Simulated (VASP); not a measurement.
# NbRh (P4/mmm) in VASP: single point with PBEsol

Aim: the single point of NbRh with PBEsol.

Everything below comes from runs of VASP 6.6.1. Logs are shortened: lines on timing, memory, paths and dates and some standing lists are left out, and cuts for length are marked.

## Step 1: The cell of the first run

Symmetry: P4/mmm, No. 123, tetragonal system. The conventional cell has a = 3.000 Å, b = 3.000 Å, c = 3.418 Å, α = 90.00°, β = 90.00°, γ = 90.00°. Nb (site symmetry 4/mmm) has 8 Rh at 2.72 Å and 6 Nb at 3.00 to 3.42 Å within 3.6 Å. Within 3.6 Å of Rh (site symmetry 4/mmm) lie 8 Nb at 2.72 Å and 6 Rh at 3.00 to 3.42 Å.

## Step 2: Single point, PBEsol

Contents of INCAR:

```
ALGO = Fast
EDIFF = 1E-7
ENCUT = 520
GGA = PS
ISIF = 2
ISMEAR = 0
LASPH = T
LCHARG = F
LREAL = F
LWAVE = F
NBANDS = 21
NELM = 80
PREC = Accurate
SIGMA = 0.15
```

Contents of KPOINTS:

```
k-points
0
Gamma
  18 18 14
```

Contents of POSCAR:

```
NbRh
1.0
    3.0002061596      0.0000000000      0.0000000000
    0.0000000000      3.0002061596      0.0000000000
    0.0000000000      0.0000000000      3.4178808841
Nb Rh
1 1
Direct
    0.0000000000      0.0000000000      0.0000000000
    0.5000000000      0.5000000000      0.5000000000
```

Potentials or basis: VASP PAW PBE potentials, release 64 (Nb_sv, Rh_pv).

Run with:

```sh
$ cat potpaw_PBE.64/Nb_sv/POTCAR potpaw_PBE.64/Rh_pv/POTCAR > POTCAR
$ mpirun -np 1 vasp_std > vasp.out
```

OUTCAR:

```text
EDIFF = 1E-7
   ENCUT = 520
   GGA = PS
   ISIF = 2
   ISMEAR = 0
   LASPH = T
   LREAL = F
   NELM = 80
   PREC = Accurate

 ion  position               nearest neighbor table
   1  0.000  0.000  0.000-   2 2.72   2 2.72   2 2.72   2 2.72   2 2.72   2 2.72   2 2.72   2 2.72

   2  0.500  0.500  0.500-   1 2.72   1 2.72   1 2.72   1 2.72   1 2.72   1 2.72   1 2.72   1 2.72

  LATTYP: Found a simple tetragonal cell.
 ALAT       =     3.0002061596
 C/A-ratio  =     1.1392153413

  Lattice vectors:

 A1 = (   3.0002061596,   0.0000000000,   0.0000000000)
 A2 = (   0.0000000000,   3.0002061596,   0.0000000000)
 A3 = (   0.0000000000,   0.0000000000,   3.4178808841)

Analysis of symmetry for initial positions (statically):
=====================================================================
 Subroutine PRICEL returns:
 Original cell was already a primitive cell.

 Routine SETGRP: Setting up the symmetry group for a
 simple tetragonal supercell.

 Subroutine GETGRP returns: Found 16 space group operations
 (whereof 16 operations were pure point group operations)
 out of a pool of 16 trial point group operations.

The static configuration has the point symmetry D_4h.

Analysis of symmetry for dynamics (positions and initial velocities):
=====================================================================
 Subroutine PRICEL returns:
 Original cell was already a primitive cell.

 Routine SETGRP: Setting up the symmetry group for a
 simple tetragonal supercell.

 Subroutine GETGRP returns: Found 16 space group operations
 (whereof 16 operations were pure point group operations)
 out of a pool of 16 trial point group operations.

The dynamic configuration has the point symmetry D_4h.

 Subroutine INISYM returns: Found 16 space group operations
 (whereof 16 operations are pure point group operations),
 and found     1 'primitive' translations

----------------------------------------------------------------------------------------

                                     Primitive cell

  volume of cell :      30.7652

  direct lattice vectors                    reciprocal lattice vectors
     3.000206160  0.000000000  0.000000000     0.333310428  0.000000000  0.000000000
     0.000000000  3.000206160  0.000000000     0.000000000  0.333310428  0.000000000
     0.000000000  0.000000000  3.417880884     0.000000000  0.000000000  0.292578950

  length of vectors
     3.000206160  3.000206160  3.417880884     0.333310428  0.333310428  0.292578950

  position of ions in fractional coordinates (direct lattice)
     0.000000000  0.000000000  0.000000000
     0.500000000  0.500000000  0.500000000

  ion indices of the primitive-cell ions
   primitive index   ion index
                 1           1
                 2           2

----------------------------------------------------------------------------------------

 KPOINTS: k-points

Automatic generation of k-mesh.
 Grid dimensions read from file:
 generate k-points for:   18   18   14

 Generating k-lattice:

  Cartesian coordinates                     Fractional coordinates (reciprocal lattice)
     0.018517246  0.000000000  0.000000000     0.055555556  0.000000000  0.000000000
     0.000000000  0.018517246  0.000000000     0.000000000  0.055555556  0.000000000
     0.000000000  0.000000000  0.020898496     0.000000000  0.000000000  0.071428571

  Length of vectors
     0.018517246  0.018517246  0.020898496

  Shift w.r.t. Gamma in fractional coordinates (k-lattice)
     0.000000000  0.000000000  0.000000000

 Subroutine IBZKPT returns following result:
 ===========================================

 Found    440 irreducible k-points:

 Following reciprocal coordinates:
            Coordinates               Weight
  0.000000  0.000000  0.000000      1.000000
  0.055556  0.000000  0.000000      4.000000
  0.111111  0.000000  0.000000      4.000000
  0.166667  0.000000  0.000000      4.000000
  0.222222  0.000000  0.000000      4.000000
  0.277778  0.000000  0.000000      4.000000
[... 16 lines left out ...]
  0.277778  0.111111  0.000000      8.000000
  0.333333  0.111111  0.000000      8.000000
 [... further k-points ...]
   k-points           NKPTS =    440   k-points in BZ     NKDIM =    440   number of bands    NBANDS=     21
   number of dos      NEDOS =    301   number of ions     NIONS =      2
   total plane-waves  NPLWV =  16128
   dimension x,y,z NGX =    24 NGY =   24 NGZ =   28
   dimension x,y,z NGXF=    48 NGYF=   48 NGZF=   56
   ions per type =               1   1
   NGX,Y,Z   is equivalent  to a cutoff of  13.30, 13.30, 13.62 a.u.
   NGXF,Y,Z  is equivalent  to a cutoff of  26.60, 26.60, 27.24 a.u.
 SYSTEM =  unknown system
   PREC   = accura    normal or accurate (medium, high low for compatibility)
   ISTART =      0    job   : 0-new  1-cont  2-samecut
   ICHARG =      2    charge: 1-file 2-atom 10-const
   ISPIN  =      1    spin polarized calculation?
   LNONCOLLINEAR =      F non collinear calculations
   LSORBIT =      F    spin-orbit coupling
   LASPH  =      T    aspherical Exc in radial PAW
   ENCUT  =  520.0 eV  38.22 Ry    6.18 a.u.   5.58  5.58  6.35*2*pi/ulx,y,z
   NELM   =     80;   NELMIN=  2; NELMDL= -5     # of ELM steps
   EDIFF  = 0.1E-06   stopping-criterion for ELM
   LREAL  =      F    real-space projection
   EDIFFG = 0.1E-05   stopping-criterion for IOM
   NSW    =      0    number of steps for IOM
   IBRION =     -1    ionic relax: 0-MD 1-quasi-New 2-CG
   NFREE  =      0    steps in history (QN), initial steepest desc. (CG)
   ISIF   =      2    stress and relaxation
   ISYM   =      2    0-nonsym 1-usesym 2-fastsym
   POTIM  = 0.5000    time-step for ionic-motion
   TEBEG  =    0.0;   TEEND  =   0.0 temperature during run
   PSTRESS=    0.0 pullay stress
   NELECT =      28.0000    total number of electrons
   NUPDOWN=      -1.0000    fix difference up-down
   EMIN   =  10.00;   EMAX   =-10.00  energy-range for DOS
   EFERMI =   0.00;   METHOD = LEGACY
   ISMEAR =     0;   SIGMA  =   0.15  broadening in eV -4-tet -1-fermi 0-gaus
   EFERMI_NEDOS =   21; number of points for ismear=-14 and -15
   IALGO  =     68    algorithm
   IMIX   =      4    mixing-type and parameters
     AMIX     =   0.40;   BMIX     =  1.00
     AMIX_MAG =   1.60;   BMIX_MAG =  1.00
  volume/ion in A,a.u.               =      15.38       103.81
  Fermi-wavevector in a.u.,A,eV,Ry     =   1.586504  2.998058 34.245789  2.516995
  Thomas-Fermi vector in A             =   2.685805
   LORBIT       =      0    0 simple, 1 ext, 2 COOP (PROOUT), +10 PAW based schemes
   GGA     = PS    functional components
   LHFCALC =     F    Hartree Fock is set to
   AEXX    =    0.0000 exact exchange contribution
   IVDW    =     0    specifies the selected vdW correction
   LEPSILON=     F    determine dielectric tensor
   LRPA    =     F    only Hartree local field effects (RPA)
 non-spin polarized calculation
 RMM-DIIS sequential band-by-band and
 Gauss-broadening in eV      SIGMA  =   0.15
  energy-cutoff  :      520.00
  volume of cell :       30.77
 maximum number of plane-waves:       853
 NGX is ok and might be reduce to    24
   NGX = 11   NGY = 11   NGZ = 13

 number of electron      27.9999999 magnetization

 Free energy of the ion-electron system (eV)
  ---------------------------------------------------
  ext. energy  EPLUGINS =         0.00000000
  ---------------------------------------------------
  free energy    TOTEN  =       -19.65617679 eV

  energy without entropy =      -19.62863309  energy(sigma->0) =      -19.64240494

 E-fermi :  12.4125     XC(G=0): -13.5054

 val. band max:       12.4117775768   @ k =   0.4444   0.1667   0.2143
 cond. band min:      12.4145332553   @ k =   0.4444   0.2222   0.0000
 fundamental gap:      0.0027556785
 Fermi energy:        12.4125425172

 k-point     1 :       0.0000    0.0000    0.0000
  band No.  band energies     occupation
      1     -42.7452      2.00000
      2     -34.3415      2.00000
      3     -34.2641      2.00000
      4     -34.2641      2.00000
      5     -18.7785      2.00000
      6     -18.4998      2.00000
[... 13 lines left out ...]
     20      22.3381      0.00000
     21      22.3381      0.00000

 k-point     2 :       0.0556    0.0000    0.0000
  band No.  band energies     occupation
      1     -42.7436      2.00000
      2     -34.3409      2.00000
      3     -34.2677      2.00000
      4     -34.2637      2.00000
      5     -18.7775      2.00000
      6     -18.5204      2.00000
[... 13 lines left out ...]
     20      22.0888      0.00000
     21      22.5760      0.00000

 k-point     3 :       0.1111    0.0000    0.0000
  band No.  band energies     occupation
      1     -42.7387      2.00000
      2     -34.3394      2.00000
      3     -34.2779      2.00000
      4     -34.2626      2.00000
      5     -18.7749      2.00000
      6     -18.5794      2.00000
[... 13 lines left out ...]
     20      21.4351      0.00000
     21      23.2231      0.00000

 k-point     4 :       0.1667    0.0000    0.0000
  band No.  band energies     occupation
      1     -42.7313      2.00000
      2     -34.3371      2.00000
      3     -34.2935      2.00000
      4     -34.2608      2.00000
      5     -18.7707      2.00000
      6     -18.6686      2.00000
[... 13 lines left out ...]
     20      21.3605      0.00000
     21      24.1517      0.00000

 k-point     5 :       0.2222    0.0000    0.0000
  band No.  band energies     occupation
      1     -42.7222      2.00000
      2     -34.3343      2.00000
      3     -34.3125      2.00000
      4     -34.2585      2.00000
      5     -18.7766      2.00000
      6     -18.7657      2.00000
[... 13 lines left out ...]
     20      22.5748      0.00000
     21      25.2600      0.00000

 k-point     6 :       0.2778    0.0000    0.0000
  band No.  band energies     occupation
      1     -42.7125      2.00000
      2     -34.3327      2.00000
      3     -34.3313      2.00000
      4     -34.2562      2.00000
      5     -18.8898      2.00000
      6     -18.7603      2.00000
[... 13 lines left out ...]
     20      23.8360      0.00000
     21      26.4920      0.00000

 k-point     7 :       0.3333    0.0000    0.0000
  band No.  band energies     occupation
      1     -42.7034      2.00000
      2     -34.3516      2.00000
      3     -34.3284      2.00000
      4     -34.2540      2.00000
      5     -18.9944      2.00000
      6     -18.7552      2.00000
[... 13 lines left out ...]
     20      25.1165      0.00000
     21      26.8282      0.00000
[... 291 lines left out ...]
      1     -42.7321      2.00000
      2     -34.3375      2.00000
      3     -34.2783      2.00000
      4     -34.2748      2.00000
      5     -18.7706      2.00000
      6     -18.5817      2.00000
[... 13 lines left out ...]
     20      22.0212      0.00000
     21      22.4870      0.00000

 k-point    21 :       0.1667    0.1111    0.0000
  band No.  band energies     occupation
      1     -42.7245      2.00000
      2     -34.3352      2.00000
      3     -34.2927      2.00000
      4     -34.2747      2.00000
      5     -18.7658      2.00000
      6     -18.6627      2.00000
[... 13 lines left out ...]
     20      21.8840      0.00000
     21      23.1608      0.00000

 k-point    22 :       0.2222    0.1111    0.0000
  band No.  band energies     occupation
      1     -42.7152      2.00000
      2     -34.3325      2.00000
      3     -34.3120      2.00000
      4     -34.2730      2.00000
      5     -18.7686      2.00000
      6     -18.7599      2.00000
[... 13 lines left out ...]
     20      22.9033      0.00000
     21      24.1052      0.00000

 k-point    23 :       0.2778    0.1111    0.0000
  band No.  band energies     occupation
      1     -42.7053      2.00000
      2     -34.3325      2.00000
      3     -34.3295      2.00000
      4     -34.2710      2.00000
      5     -18.8799      2.00000
      6     -18.7536      2.00000
[... 13 lines left out ...]
     20      24.0262      0.00000
     21      25.0640      0.00000

 k-point    24 :       0.3333    0.1111    0.0000
  band No.  band energies     occupation
      1     -42.6960      2.00000
      2     -34.3517      2.00000
      3     -34.3268      2.00000
      4     -34.2692      2.00000
      5     -18.9829      2.00000
      6     -18.7477      2.00000
[... 13 lines left out ...]
     20      25.2124      0.00000
     21      26.4844      0.00000

 [... further k-points ...]

------------------------ aborting loop because EDIFF is reached ----------------------------------------

  FORCE on cell =-STRESS in cart. coord.  units (eV):
  Direction    XX          YY          ZZ          XY          YZ          ZX
  --------------------------------------------------------------------------------------
  -------------------------------------------------------------------------------------
  Total       -0.7700544     -0.7700544      3.2345651      0.0000000     -0.0000000      0.0000000
  in kB      -40.1026302    -40.1026302    168.4485795      0.0000000     -0.0000000      0.0000000
  external PRESSURE =      29.4144397 kB  Pullay stress =       0.0000000 kB

 VOLUME and BASIS-vectors are now :
 -----------------------------------------------------------------------------
  energy-cutoff  :      520.00
  volume of cell :       30.77
      direct lattice vectors                 reciprocal lattice vectors
     3.000206160  0.000000000  0.000000000     0.333310428  0.000000000  0.000000000
     0.000000000  3.000206160  0.000000000     0.000000000  0.333310428  0.000000000
     0.000000000  0.000000000  3.417880884     0.000000000  0.000000000  0.292578950

 POSITION                                       TOTAL-FORCE (eV/Angst)
 -----------------------------------------------------------------------------------
      0.00000      0.00000      0.00000         0.000000      0.000000      0.000000
      1.50010      1.50010      1.70894         0.000000      0.000000      0.000000
 -----------------------------------------------------------------------------------
    total drift:                                0.000000      0.000000     -0.000000

  FREE ENERGIE OF THE ION-ELECTRON SYSTEM (eV)
  ---------------------------------------------------
  free  energy   TOTEN  =       -19.6561767919 eV

  energy  without entropy=      -19.6286330943  energy(sigma->0) =      -19.64240494
```

It took 5.1 min on 1 thread of Intel Xeon Platinum 8375C at 2.90GHz (Ice Lake), shared host; peak memory 0.37 GiB.

What came out:

| Item | Value |
| --- | --- |
| Free energy | -19.6562 eV |
| Pressure | 2.9 GPa |
| Band gap on the k mesh | zero (band 14 reaches 14.38 eV, above the bottom of band 15 at 11.30 eV) |

Caveat: the PAW data sets were made with another functional, which shifts forces and pressure a little.
